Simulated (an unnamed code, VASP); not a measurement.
**YbNiH3: VASP beside the unnamed code**

Wanted: the spread between two codes on one cell, functional and k mesh. The cell is taken from a series of runs on this material, whose earlier steps may have relaxed, scaled, displaced or heated it; both programs get it as it stands.

Calculated with the unnamed code; plane waves, with VASP 6.6.1 beside it; PBEsol.

## 1. The starting structure

The structure is cubic, space group Pm-3m (No. 221). Conventional cell: a = 3.470 Å, b = 3.470 Å, c = 3.470 Å, α = 90.00°, β = 90.00°, γ = 90.00°. Nearest to Yb lie 12 H at 2.45 Å. Nearest to Ni lie 6 H at 1.74 Å. Nearest to H lie 2 Ni at 1.74 Å and 4 Yb at 2.45 Å and 8 H at 2.45 Å. Farther neighbours are not listed.

## 2. The unnamed code: relaxation of cell and atoms, PBEsol, pair 1

The unnamed code runs on its default PAW (the set named soft_2) files.

The relaxed volume is the usual yardstick between codes: in a stiff, nearly cubic crystal its relative difference is about their pressure difference at one cell divided by the bulk modulus.

Contents of input.yaml:

```yaml
crystal:
  lattice:
    - [3.470453, 0.0, 0.0]
    - [0.0, 3.470453, 0.0]
    - [0.0, 0.0, 3.470453]
  atoms:
    - { symbol: Yb, position: [0.5, 0.5, 0.5] }
    - { symbol: Ni, position: [0.0, 0.0, 0.0] }
    - { symbol: H, position: [0.0, 0.0, 0.5] }
    - { symbol: H, position: [0.0, 0.5, 0.0] }
    - { symbol: H, position: [0.5, 0.0, 0.0] }
kpoints:
  mp_grid: { grid: [10, 10, 10] }
hamiltonian:
  xc: pbesol
scf:
  occupations: { method: gaussian, width: 0.1 }
output:
  forces: true
  stress: true
  eigenvalues: true
relax:
  adjacent_minimum: "off"
  f_tol: 0.005
  max_steps: 80
  cell: { stress_tol: 0.05 }
```

Command:

```bash
> dft run input.yaml --threads 4 --pin off --max-ram 14336MiB --backend cpu --events-out ev --progress --plain --runs-dir out
```

Numbers of over 12 decimals in the logs are rounded to 6 here.

Output:

```text
Engine: dft, x86_64-unknown-linux-gnu
Pseudopotentials: kind: paw
Pseudopotential: Yb, paw, valence charge 24, recommended cutoff 420 eV (normal), Yb.paw
Pseudopotential: Ni, paw, valence charge 18, recommended cutoff 420 eV (normal), Ni.paw
Pseudopotential: H, paw, valence charge 1, recommended cutoff 420 eV (normal), H.paw
Functional definition: PBEsol
  exchange = pbesol_x
  correlation = pbesol_c
Crystal: 5 atoms, lattice volume = 41.798 Å³
Basis set: ecut = 420 eV, 799 PW (Γ), exchange–correlation on 48×48×48 points (8 copies of the dense FFT grid, shifted against one another)
Bands: 28, of which v1, the nominal top of the filled ones, is band 23 counted from 1 (22 counted from 0)
Symmetry: 48 space group operations
Space group: Pm-3m (ITA 221), of the structure as read, at distance tolerance 3.5e-5 Å
k-points: 56 of 1000
Non-local potential: Yb, projectors of the file, l = 0: 3, l = 1: 2, l = 2: 2, l = 3: 3
Non-local potential: Ni, projectors of the file, l = 0: 3, l = 1: 2, l = 2: 3, l = 3: 1
Non-local potential: H, projectors of the file, l = 0: 2, l = 1: 1
PAW form: soft (Blöchl's): semilocal exchange-correlation on the pseudo side does not see the compensation charge
PAW frozen core: Yb, regenerated for the run's functional, and the local potential with it (the file was generated under x = pbe(κ = 0.804, μ = 0.219515), c = pbe(β = 0.066725))
PAW frozen core: Ni, regenerated for the run's functional, and the local potential with it (the file was generated under x = pbe(κ = 0.804, μ = 0.219515), c = pbe(β = 0.066725))
PAW one-centre angular grid: Yb, 590 points (default); XC on 64 Gauss nodes
PAW one-centre angular grid: Ni, 590 points (default); XC on 64 Gauss nodes
PAW one-centre angular grid: H, 110 points (default); XC on 64 Gauss nodes
Initial density: superposition of atomic densities (neutral atoms: chi_scale 0, normalization atom), corrected by the library's trained network
Initial wavefunctions: pseudopotential atomic-orbital guess
Functional: x = pbesol(κ = 0.804, μ = 0.123457), c = pbesol(β = 0.046)
SCF iter   1: F=—  HF=-19531.261031 eV  |F-HF|=—  |Δ(HF+E_count)|=         —  Δρ=4.55e-2  dr2=8.03e-1  ethr=1.77e-3  ⟨swp⟩=5.2  Hψ=6997  notcnv=0
preconditioner: auto → Kerker (q_TF=auto, 2.762 Å⁻¹)  [metal: Δε(μ)=0.078 eV  Ē_g=9.948 eV  σ=0.100 eV  W_gap=0.41  n_scr=18 (ndim 8)  ℏωp=34.0 eV  f_vac=0.000  D(μ)=1.43/eV (n_scr^D=6)]
SCF iter   2: F=—  HF=-19531.195499 eV  |F-HF|=—  |Δ(HF+E_count)|=   6.55e-2  Δρ=5.68e-3  dr2=1.49e-2  ethr=1.77e-3  ⟨swp⟩=2.4  Hψ=2603  notcnv=0  defer=56
SCF iter   3: F=—  HF=-19531.182558 eV  |F-HF|=—  |Δ(HF+E_count)|=   1.29e-2  Δρ=5.45e-3  dr2=2.06e-2  ethr=3.32e-5  ⟨swp⟩=2.0  Hψ=2595  notcnv=0  defer=60
SCF iter   4: F=—  HF=-19531.179142 eV  |F-HF|=—  |Δ(HF+E_count)|=   3.42e-3  Δρ=1.78e-3  dr2=1.21e-3  ethr=3.32e-5  ⟨swp⟩=2.0  Hψ=2265  notcnv=0  defer=60
SCF iter   5: F=—  HF=-19531.179632 eV  |F-HF|=—  |Δ(HF+E_count)|=   4.90e-4  Δρ=8.17e-4  dr2=2.06e-4  ethr=2.68e-6  ⟨swp⟩=2.0  Hψ=2551  notcnv=0  defer=60
SCF iter   6: F=—  HF=-19531.179559 eV  |F-HF|=—  |Δ(HF+E_count)|=   7.33e-5  Δρ=5.72e-4  dr2=1.57e-4  ethr=4.58e-7  ⟨swp⟩=2.0  Hψ=2588  notcnv=0  defer=60
SCF iter   7: F=—  HF=-19531.179549 eV  |F-HF|=—  |Δ(HF+E_count)|=   9.69e-6  Δρ=2.71e-4  dr2=2.61e-5  ethr=3.49e-7  ⟨swp⟩=1.4  Hψ=1578  notcnv=0  defer=60
SCF iter   8: F=—  HF=-19531.179537 eV  |F-HF|=—  |Δ(HF+E_count)|=   1.29e-5  Δρ=4.11e-5  dr2=8.72e-7  ethr=5.79e-8  ⟨swp⟩=2.0  Hψ=2428  notcnv=0  defer=61
SCF iter   9: F=—  HF=-19531.179536 eV  |F-HF|=—  |Δ(HF+E_count)|=   7.93e-8  Δρ=3.52e-5  dr2=5.35e-7  ethr=1.94e-9  ⟨swp⟩=2.2  Hψ=2358  notcnv=0  defer=61
SCF iter  10: F=-19531.179536 eV  HF=-19531.179536 eV  |F-HF|=1.23e-8  |Δ(HF+E_count)|=   3.06e-8  Δρ=4.25e-6  dr2=7.48e-9  ethr=2.22e-10  ⟨swp⟩=9.9  Hψ=8255  notcnv=0
SCF 1 converged in 10 iterations: F = -19531.179536 eV  dr2 = 7.48e-9
  greatest PAW one-centre occupation: 1.001 electrons in one spin orbital (limit 2), on the Ni atom at site 1 (counted from 0), in its partial waves of l = 1
relax step   1: F+E_penalty+E_count = -19531.17953645 eV  Δ(F+E_penalty+E_count) = +0.000e0 eV  max|allowed force component| = 3.256e-29 eV/Å  Δτ_max = 0.0000 Å  P = -0.636 GPa  Ω = 41.798 Å³  (10 SCF iters, dr2 threshold 1.00e-7 eV, accepted)
[...]
relax step   2: F+E_penalty+E_count = -19531.18026958 eV  Δ(F+E_penalty+E_count) = -7.331e-4 eV  max|allowed force component| = 5.029e-29 eV/Å  Δτ_max = 0.0000 Å  P = +0.183 GPa  Ω = 41.508 Å³  energy of the carried Pulay correction = +3.172e-4 eV  (6 SCF iters, dr2 threshold 5.00e-7 eV, accepted)
[...]
relax step   3: F+E_penalty+E_count = -19531.18023521 eV  Δ(F+E_penalty+E_count) = +3.437e-5 eV  max|allowed force component| = 5.013e-30 eV/Å  Δτ_max = 0.0000 Å  P = -0.002 GPa  Ω = 41.572 Å³  energy of the carried Pulay correction = +2.467e-4 eV  (6 SCF iters, dr2 threshold 8.33e-8 eV, accepted)
[...]
relax step   4: F+E_penalty+E_count = -19531.18002031 eV  Δ(F+E_penalty+E_count) = +2.149e-4 eV  max|allowed force component| = 2.296e-29 eV/Å  Δτ_max = 0.0000 Å  P = -0.006 GPa  Ω = 41.572 Å³  stress off target by 6.41e-3 GPa  SCF on the basis re-selected at this cell (its energy is not comparable with the rows above)  (6 SCF iters)
basis re-selected at this cell: Δ(F+E_penalty+E_count) = +2.149e-4 eV, ΔP = -0.005 GPa vs the last step (what re-selecting the basis moved, of the pressure what is left beyond the Pulay correction that the steps carried, after the strain that the cell walked since its last selection, with what the two solves' SCF thresholds leave and, on support functions, any second-order correction that the steps lacked; it is no m [...]
SCF converged after 6 iterations
Free energy (F): -19531.180020 eV
Harris-Foulkes:  -19531.180020 eV  (|F-HF|=1.46e-11)
Internal energy: -19531.171033 eV  (E = F + TS)
E sigma→0 (E₀):  -19531.175526 eV
Entropy (-TS):   -0.008988 eV (-1.798 meV/atom)
Fermi energy:    15.390576 eV
--- Per-component energies (eV) ---
  E_band       = -205.247483
  E_kinetic    = 688.697631
  E_local      = -9347.204982  (includes V_loc(G=0)·N_el)
  E_nonlocal   = 1192.079019
  E_hartree    = 4013.315551
  E_xc         = -277.778239
  E_vxc        = -352.965899  (∫ρ·V_xc dr)
  E_paw        = -8833.505652  (= ΣΔE_a)
  E_vpaw       = -412.481361  (= ΣTr[D̂ρ^β])
  E_aug_tail   = -0.002933  (compensation charges beyond the density's cutoff)
  E_ewald      = -6968.097911
  E_core_change = 1.326483  (= ΣΔE_core)
  E_smearing   = -0.008988  (= −TS)
  E_closure    = 0.000000  (closes the sum)
  Σ components = -19531.180020   (vs F -19531.180020, Δ=0.00e0)
--- Forces (eV/Å), atoms counted from 1 ---
  atom   1  Yb     0.00000000     0.00000000    -0.00000000
  atom   2  Ni     0.00000000     0.00000000     0.00000000
  atom   3  H     -0.00000000    -0.00000000     0.00000000
  atom   4  H      0.00000000    -0.00000000    -0.00000000
  atom   5  H     -0.00000000    -0.00000000     0.00000000
  max |Σ_I F_I| component: 3.25e-29 eV/Å
--- Stress (GPa, compression-positive) ---
       -0.006412      -0.000000       0.000000
       -0.000000      -0.006412      -0.000000
        0.000000      -0.000000      -0.006412
  P = ⅓ Tr σ = -0.0064 GPa (-0.064 kbar)
--- Band table (eV; the first three rows and the last of 56) ---
  k-point 0: bands = [... 19 lower, 15.0324, 15.1163, 16.3156, 16.3156, 20.1705, 20.1705, 20.1705, 21.6671, ... 1 higher]
  k-point 1: bands = [... 19 lower, 15.0400, 15.1215, 16.0660, 16.3112, 19.5830, 19.5830, 19.7998, 21.2375, ... 1 higher]
  k-point 2: bands = [... 19 lower, 15.0622, 15.1356, 15.4024, 16.2968, 18.6858, 18.6858, 19.8474, 20.3123, ... 1 higher]
  k-point 55: bands = [... 19 lower, 15.0514, 15.1244, 15.1244, 15.1244, 16.6464, 21.0434, 21.0434, 21.0434, ... 1 higher]
--- Relaxed structure (3 steps of the walk, 3 accepted, 1 SCFs on fresh bases) ---
  F+E_penalty+E_count = -19531.18002031 eV   max|allowed force component| = 2.296e-29 eV/Å   (the final SCF, on the basis selected at the relaxed cell)
  cell:  # Å, volume = 41.5722 Å³
    - [3.464185, 0, 0]
    - [0, 3.464185, 0]
    - [0, 0, 3.464185]
  atoms:
    - { symbol: Yb, position: [0.5, 0.5, 0.5] }
    - { symbol: Ni, position: [0, 0, 0] }
    - { symbol: H, position: [0, 0, 0.5] }
    - { symbol: H, position: [0, 0.5, 0] }
    - { symbol: H, position: [0.5, 0, 0] }
```

Wall time 3.8 s (4 threads of Intel Xeon Platinum 8375C at 2.90GHz (Ice Lake), shared host); peak memory 0.49 GiB.

(Continued in part 2 of 2.)

[Lines on the potential files, build, host, timing and source positions are cut from VASP's logs without a mark.]

[Logs are printed without paths, hosts, clocks, repeated set-up lines and the standing remarks that a program may print on its own settings, such as how far it seeks lower states.]

[Hosts, paths, dates, database ids (printed as entryN), source tags and the programs' standing remarks are cut or masked in the printed files.]

[VASP runs that did not converge can be left out without a line of their own.]
